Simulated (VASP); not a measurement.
# BiRh (P6_3/mmc) in VASP: notebook

The runs below take BiRh through single point, with r2SCAN.

Program: VASP 6.6.1. These are calculated values, not measurements. Logs are shortened: lines on timing, memory, paths and dates and some standing lists are left out, and cuts for length are marked.

### 1 The cell of the first run

Symmetry: P6_3/mmc, No. 194, hexagonal system. Conventional cell: a = 4.041 Å, b = 4.041 Å, c = 5.588 Å, α = 90.00°, β = 90.00°, γ = 120.00°. Within 3.7 Å of Bi (site symmetry -6m2) lie 6 Rh at 2.72 Å and 6 Bi at 3.64 Å. Rh (site symmetry -3m) has 6 Bi at 2.72 Å and 2 Rh at 2.79 Å within 3.6 Å.

### 2 Single point, r2SCAN (19.76 Å³/atom)

The input, POSCAR:

```
BiRh
1.0
    4.0409764348      0.0000000000      0.0000000000
   -2.0204882174      3.4995882486      0.0000000000
    0.0000000000      0.0000000000      5.5878090609
Bi Rh
2 2
Direct
    0.3333333333      0.6666666667      0.2500000000
    0.6666666667      0.3333333333      0.7500000000
    0.0000000000      0.0000000000      0.0000000000
    0.0000000000      0.0000000000      0.5000000000
```

The input, INCAR.step1:

```
SYSTEM = BiRh
PREC = Accurate
ENCUT = 520
ISMEAR = 0
SIGMA = 0.1
LREAL = .FALSE.
LASPH = .TRUE.
NELM = 60
NBANDS = 38
GGA = PE
ALGO = Normal
EDIFF = 1E-4
LWAVE = .TRUE.
LCHARG = .FALSE.
```

The input, INCAR.step2:

```
SYSTEM = BiRh
PREC = Accurate
ENCUT = 520
EDIFF = 1E-6
ISMEAR = 0
SIGMA = 0.1
LREAL = .FALSE.
LASPH = .TRUE.
NELM = 60
ALGO = Normal
ISIF = 2
LWAVE = .FALSE.
LCHARG = .FALSE.
METAGGA = R2SCAN
LMIXTAU = .TRUE.
NBANDS = 38
ISTART = 1
```

The input, KPOINTS:

```
Automatic mesh
0
G
  12 12 8
  0 0 0
```

Potentials or basis: VASP PAW PBE potentials, release 64 (Bi_d, Rh_pv).

Launch:

```
cat potpaw_PBE.64/Bi_d/POTCAR potpaw_PBE.64/Rh_pv/POTCAR > POTCAR
cp INCAR.step1 INCAR
mpirun -np 1 vasp_std > vasp.out
cp INCAR.step2 INCAR
mpirun -np 1 vasp_std > vasp.out
```

OUTCAR:

```text
SYSTEM = BiRh
   PREC = Accurate
   ENCUT = 520
   EDIFF = 1E-6
   ISMEAR = 0
   LREAL = .FALSE.
   LASPH = .TRUE.
   NELM = 60
   ISIF = 2
   METAGGA = R2SCAN
   ISTART = 1

 ion  position               nearest neighbor table
   1  0.333  0.667  0.250-   3 2.72   4 2.72   3 2.72   4 2.72   3 2.72   4 2.72   2 3.64   2 3.64
                             2 3.64   2 3.64   2 3.64   2 3.64
   2  0.667  0.333  0.750-   3 2.72   4 2.72   3 2.72   4 2.72   3 2.72   4 2.72   1 3.64   1 3.64
                             1 3.64   1 3.64   1 3.64   1 3.64
   3  0.000  0.000  0.000-   1 2.72   2 2.72   1 2.72   2 2.72   2 2.72   1 2.72   4 2.79   4 2.79

   4  0.000  0.000  0.500-   1 2.72   2 2.72   1 2.72   2 2.72   2 2.72   1 2.72   3 2.79   3 2.79

  LATTYP: Found a hexagonal cell.
 ALAT       =     4.0409764348
 C/A-ratio  =     1.3827868465

  Lattice vectors:

 A1 = (   4.0409764348,   0.0000000000,   0.0000000000)
 A2 = (  -2.0204882174,   3.4995882486,   0.0000000000)
 A3 = (   0.0000000000,   0.0000000000,   5.5878090609)

Analysis of symmetry for initial positions (statically):
=====================================================================
 Subroutine PRICEL returns:
 Original cell was already a primitive cell.

 Routine SETGRP: Setting up the symmetry group for a
 hexagonal supercell.

 Subroutine GETGRP returns: Found 24 space group operations
 (whereof 12 operations were pure point group operations)
 out of a pool of 24 trial point group operations.

The static configuration has the point symmetry D_3d.
 The point group associated with its full space group is D_6h.

Analysis of symmetry for dynamics (positions and initial velocities):
=====================================================================
 Subroutine PRICEL returns:
 Original cell was already a primitive cell.

 Routine SETGRP: Setting up the symmetry group for a
 hexagonal supercell.

 Subroutine GETGRP returns: Found 24 space group operations
 (whereof 12 operations were pure point group operations)
 out of a pool of 24 trial point group operations.

The dynamic configuration has the point symmetry D_3d.
 The point group associated with its full space group is D_6h.

 Subroutine INISYM returns: Found 24 space group operations
 (whereof 12 operations are pure point group operations),
 and found     1 'primitive' translations

----------------------------------------------------------------------------------------

                                     Primitive cell

  volume of cell :      79.0214

  direct lattice vectors                    reciprocal lattice vectors
     4.040976435  0.000000000  0.000000000     0.247464942  0.142873951  0.000000000
    -2.020488217  3.499588249  0.000000000     0.000000000  0.285747902  0.000000000
     0.000000000  0.000000000  5.587809061     0.000000000  0.000000000  0.178961018

  length of vectors
     4.040976435  4.040976435  5.587809061     0.285747902  0.285747902  0.178961018

  position of ions in fractional coordinates (direct lattice)
     0.333333333  0.666666667  0.250000000
     0.666666667  0.333333333  0.750000000
     0.000000000  0.000000000  0.000000000
     0.000000000  0.000000000  0.500000000

  ion indices of the primitive-cell ions
   primitive index   ion index
                 1           1
                 2           2
                 3           3
                 4           4

----------------------------------------------------------------------------------------

 KPOINTS: Automatic mesh

Automatic generation of k-mesh.
 Grid dimensions read from file:
 generate k-points for:   12   12    8

 Generating k-lattice:

  Cartesian coordinates                     Fractional coordinates (reciprocal lattice)
     0.020622079  0.011906163  0.000000000     0.083333333  0.000000000  0.000000000
     0.000000000  0.023812325  0.000000000     0.000000000  0.083333333  0.000000000
     0.000000000  0.000000000  0.022370127     0.000000000  0.000000000  0.125000000

  Length of vectors
     0.023812325  0.023812325  0.022370127

  Shift w.r.t. Gamma in fractional coordinates (k-lattice)
     0.000000000  0.000000000  0.000000000

 Subroutine IBZKPT returns following result:
 ===========================================

 Found     95 irreducible k-points:

 Following reciprocal coordinates:
            Coordinates               Weight
  0.000000  0.000000  0.000000      1.000000
  0.083333  0.000000  0.000000      6.000000
  0.166667 -0.000000  0.000000      6.000000
  0.250000  0.000000  0.000000      6.000000
  0.333333 -0.000000  0.000000      6.000000
  0.416667 -0.000000  0.000000      6.000000
[... 16 lines left out ...]
  0.250000  0.000000  0.125000     12.000000
  0.333333 -0.000000  0.125000     12.000000
 [... further k-points ...]
   k-points           NKPTS =     95   k-points in BZ     NKDIM =     95   number of bands    NBANDS=     38
   number of dos      NEDOS =    301   number of ions     NIONS =      4
   total plane-waves  NPLWV =  37800
   dimension x,y,z NGX =    30 NGY =   30 NGZ =   42
   dimension x,y,z NGXF=    60 NGYF=   60 NGZF=   84
   ions per type =               2   2
   NGX,Y,Z   is equivalent  to a cutoff of  12.34, 12.34, 12.50 a.u.
   NGXF,Y,Z  is equivalent  to a cutoff of  24.68, 24.68, 24.99 a.u.
 SYSTEM =  BiRh
   PREC   = accura    normal or accurate (medium, high low for compatibility)
   ISTART =      1    job   : 0-new  1-cont  2-samecut
   ICHARG =      0    charge: 1-file 2-atom 10-const
   ISPIN  =      1    spin polarized calculation?
   LNONCOLLINEAR =      F non collinear calculations
   LSORBIT =      F    spin-orbit coupling
   LASPH  =      T    aspherical Exc in radial PAW
   ENCUT  =  520.0 eV  38.22 Ry    6.18 a.u.   7.51  7.51 10.39*2*pi/ulx,y,z
   NELM   =     60;   NELMIN=  2; NELMDL=  0     # of ELM steps
   EDIFF  = 0.1E-05   stopping-criterion for ELM
   LREAL  =      F    real-space projection
   EDIFFG = 0.1E-04   stopping-criterion for IOM
   NSW    =      0    number of steps for IOM
   IBRION =     -1    ionic relax: 0-MD 1-quasi-New 2-CG
   NFREE  =      0    steps in history (QN), initial steepest desc. (CG)
   ISIF   =      2    stress and relaxation
   ISYM   =      2    0-nonsym 1-usesym 2-fastsym
   POTIM  = 0.5000    time-step for ionic-motion
   TEBEG  =    0.0;   TEEND  =   0.0 temperature during run
   PSTRESS=    0.0 pullay stress
   NELECT =      60.0000    total number of electrons
   NUPDOWN=      -1.0000    fix difference up-down
   EMIN   =  10.00;   EMAX   =-10.00  energy-range for DOS
   EFERMI =   0.00;   METHOD = LEGACY
   ISMEAR =     0;   SIGMA  =   0.10  broadening in eV -4-tet -1-fermi 0-gaus
   EFERMI_NEDOS =   21; number of points for ismear=-14 and -15
   IALGO  =     38    algorithm
   IMIX   =      4    mixing-type and parameters
     AMIX     =   0.40;   BMIX     =  1.00
     AMIX_MAG =   1.60;   BMIX_MAG =  1.00
  volume/ion in A,a.u.               =      19.76       133.32
  Fermi-wavevector in a.u.,A,eV,Ry     =   1.493517  2.822339 30.349080  2.230594
  Thomas-Fermi vector in A             =   2.605908
   LORBIT       =      0    0 simple, 1 ext, 2 COOP (PROOUT), +10 PAW based schemes
   METAGGA = R2SCAN    functional components
   LHFCALC =     F    Hartree Fock is set to
   AEXX    =    0.0000 exact exchange contribution
   IVDW    =     0    specifies the selected vdW correction
   LEPSILON=     F    determine dielectric tensor
   LRPA    =     F    only Hartree local field effects (RPA)
 non-spin polarized calculation
 Gauss-broadening in eV      SIGMA  =   0.10
  energy-cutoff  :      520.00
  volume of cell :       79.02
 maximum number of plane-waves:      2157
   NGX = 15   NGY = 15   NGZ = 21

 number of electron      59.9999994 magnetization

 Free energy of the ion-electron system (eV)
  ---------------------------------------------------
  ext. energy  EPLUGINS =         0.00000000
  ---------------------------------------------------
  free energy    TOTEN  =      -165.86035680 eV

  energy without entropy =     -165.85083703  energy(sigma->0) =     -165.85559692

 E-fermi :  10.5785     XC(G=0): -13.0356

 val. band max:       10.5748997200   @ k =   0.4167  -0.0000   0.2500
 cond. band min:      10.5798251023   @ k =   0.0833   0.0000   0.5000
 fundamental gap:      0.0049253823
 Fermi energy:        10.5785186392

 k-point     1 :       0.0000    0.0000    0.0000
  band No.  band energies     occupation
      1     -37.2289      2.00000
      2     -37.0048      2.00000
      3     -37.0048      2.00000
      4     -36.9727      2.00000
      5     -36.9727      2.00000
      6     -36.9270      2.00000
[... 30 lines left out ...]
     37      17.8105      0.00000
     38      17.8105      0.00000

 k-point     2 :       0.0833    0.0000    0.0000
  band No.  band energies     occupation
      1     -37.2288      2.00000
      2     -37.0053      2.00000
      3     -37.0048      2.00000
      4     -36.9731      2.00000
      5     -36.9729      2.00000
      6     -36.9270      2.00000
[... 30 lines left out ...]
     37      17.8209      0.00000
     38      18.2631      0.00000

 k-point     3 :       0.1667   -0.0000    0.0000
  band No.  band energies     occupation
      1     -37.2285      2.00000
      2     -37.0066      2.00000
      3     -37.0050      2.00000
      4     -36.9739      2.00000
      5     -36.9733      2.00000
      6     -36.9270      2.00000
[... 30 lines left out ...]
     37      18.7340      0.00000
     38      18.7640      0.00000

 k-point     4 :       0.2500    0.0000    0.0000
  band No.  band energies     occupation
      1     -37.2280      2.00000
      2     -37.0084      2.00000
      3     -37.0053      2.00000
      4     -36.9752      2.00000
      5     -36.9738      2.00000
      6     -36.9271      2.00000
[... 30 lines left out ...]
     37      18.2397      0.00000
     38      18.7760      0.00000
[... 703 lines left out ...]
      4     -36.9752      2.00000
      5     -36.9745      2.00000
      6     -36.9387      2.00000
[... 30 lines left out ...]
     37      18.2520      0.00000
     38      19.2832      0.00000

 k-point    23 :       0.2500    0.0000    0.1250
  band No.  band energies     occupation
      1     -37.2168      2.00000
      2     -37.0072      2.00000
      3     -37.0041      2.00000
      4     -36.9764      2.00000
      5     -36.9750      2.00000
      6     -36.9388      2.00000
[... 30 lines left out ...]
     37      19.0937      0.00000
     38      19.2192      0.00000

 k-point    24 :       0.3333   -0.0000    0.1250
  band No.  band energies     occupation
      1     -37.2163      2.00000
      2     -37.0090      2.00000
      3     -37.0043      2.00000
      4     -36.9777      2.00000
      5     -36.9755      2.00000
      6     -36.9388      2.00000
[... 30 lines left out ...]
     37      18.7813      0.00000
     38      19.1402      0.00000

 [... further k-points ...]

------------------------ aborting loop because EDIFF is reached ----------------------------------------

  FORCE on cell =-STRESS in cart. coord.  units (eV):
  Direction    XX          YY          ZZ          XY          YZ          ZX
  --------------------------------------------------------------------------------------
  -------------------------------------------------------------------------------------
  Total        4.8673989      4.8673989      4.8582443     -0.0000000      0.0000000     -0.0000000
  in kB       98.6876252     98.6876252     98.5020135     -0.0000000      0.0000000     -0.0000000
  external PRESSURE =      98.6257546 kB  Pullay stress =       0.0000000 kB

 VOLUME and BASIS-vectors are now :
 -----------------------------------------------------------------------------
  energy-cutoff  :      520.00
  volume of cell :       79.02
      direct lattice vectors                 reciprocal lattice vectors
     4.040976435  0.000000000  0.000000000     0.247464942  0.142873951  0.000000000
    -2.020488217  3.499588249  0.000000000     0.000000000  0.285747902  0.000000000
     0.000000000  0.000000000  5.587809061     0.000000000  0.000000000  0.178961018

 POSITION                                       TOTAL-FORCE (eV/Angst)
 -----------------------------------------------------------------------------------
     -0.00000      2.33306      1.39695        -0.000000      0.000000      0.000000
      2.02049      1.16653      4.19086         0.000000     -0.000000      0.000000
      0.00000      0.00000      0.00000        -0.000000      0.000000      0.000000
      0.00000      0.00000      2.79390        -0.000000      0.000000      0.000000
 -----------------------------------------------------------------------------------
    total drift:                               -0.000000      0.000000      0.000000

  FREE ENERGIE OF THE ION-ELECTRON SYSTEM (eV)
  ---------------------------------------------------
  free  energy   TOTEN  =      -165.8603568027 eV

  energy  without entropy=     -165.8508370315  energy(sigma->0) =     -165.85559692
```

Run time: 7.2 min. Hardware: 1 thread of AMD EPYC 9R45 (Zen 5), shared host; peak memory 0.33 GiB.

What came out:

```
Free energy            : -165.8604 eV
Pressure               : 9.9 GPa
Band gap on the k mesh : zero (bands 30 and 31 overlap by 2.84 eV)
```

Levels at points of the mesh, in eV from the Fermi level:
```
           k point  band 27  band 28  band 29  band 30  band 31  band 32  band 33  band 34
(0.00, 0.00, 0.00)    -1.22    -1.22     1.38     1.38     1.44     3.56     3.77     4.92
(0.50, 0.00, 0.00)    -2.07    -1.89    -1.43    -1.17    -1.16     0.20     3.13     5.71
(0.00, 0.00, 0.50)    -2.42    -2.42    -0.17    -0.17     3.68     3.68     3.68     3.68
(0.50, 0.00, 0.50)    -2.06    -2.06    -1.77    -1.77     1.59     1.59     2.92     2.92
```

Caveat: the cell stands under pressure; the PAW data sets were made with another functional, which shifts forces and pressure a little; spin-orbit coupling is left out, which moves the levels of the heavy elements.

### 3 Single point, r2SCAN (20.39 Å³/atom)

This run uses another cell than the first one, of 20.39 Å³/atom.

The input, POSCAR:

```
BiRh
1.0
    4.0858945069      0.0000000000      0.0000000000
   -2.0429472534      3.5384884402      0.0000000000
    0.0000000000      0.0000000000      5.6400606608
Bi Rh
2 2
Direct
    0.3333333333      0.6666666667      0.2500000000
    0.6666666667      0.3333333333      0.7500000000
    0.0000000000      0.0000000000      0.0000000000
    0.0000000000      0.0000000000      0.5000000000
```

The input, INCAR.step1:

```
SYSTEM = BiRh
  PREC = Accurate
  ENCUT = 520
  ISMEAR = 0
  SIGMA = 0.1
  LREAL = .False.
  LASPH = .True.
  NELM = 80
  NBANDS = 38
  GGA = PE
  ALGO = Normal
  EDIFF = 1E-4
  LWAVE = .True.
  LCHARG = .False.
```

The input, INCAR.step2:

```
SYSTEM = BiRh
  PREC = Accurate
  ENCUT = 520
  EDIFF = 1E-6
  ISMEAR = 0
  SIGMA = 0.1
  LREAL = .False.
  LASPH = .True.
  NELM = 80
  ALGO = Normal
  ISIF = 2
  LWAVE = .False.
  LCHARG = .True.
  METAGGA = R2SCAN
  LMIXTAU = .True.
  LELF = .True.
  LVHAR = .True.
  NBANDS = 38
  ISTART = 1
```

The input, KPOINTS:

```
Automatic mesh
0
Gamma
  12 12 8
  0 0 0
```

Potentials or basis: VASP PAW PBE potentials, release 64 (Bi_d, Rh_pv).

Launch:

```
cat potpaw_PBE.64/Bi_d/POTCAR potpaw_PBE.64/Rh_pv/POTCAR > POTCAR
cp INCAR.step1 INCAR
mpirun -np 1 vasp_std > vasp.out
cp INCAR.step2 INCAR
mpirun -np 1 vasp_std > vasp.out
```

Run time: 7.7 min. Hardware: 1 thread of AMD EPYC 9R45 (Zen 5), shared host; peak memory 0.33 GiB.

Results (log left out):

* Free energy: -165.9756 eV
* Pressure: 4.7 GPa
* Band gap on the k mesh: zero (bands 30 and 31 overlap by 2.68 eV)

Levels at points of the mesh, in eV from the Fermi level:
```tsv
k point	band 26	band 27	band 28	band 29	band 30	band 31	band 32	band 33	band 34	band 35
(0.00, 0.00, 0.00)	-2.19	-1.14	-1.14	1.33	1.33	1.40	3.46	3.75	4.75	4.75
(0.50, 0.00, 0.00)	-2.02	-1.99	-1.78	-1.34	-1.11	-1.09	0.12	3.03	5.53	5.62
(0.00, 0.00, 0.50)	-2.28	-2.28	-2.28	-0.20	-0.20	3.56	3.56	3.56	3.56	6.24
(0.50, 0.00, 0.50)	-2.13	-1.94	-1.94	-1.67	-1.67	1.56	1.56	2.78	2.78	5.60
```

Caveat: the cell stands under pressure; the PAW data sets were made with another functional, which shifts forces and pressure a little; spin-orbit coupling is left out, which moves the levels of the heavy elements.

The gap in the log of VASP goes by the Fermi energy; the results here count the filled bands.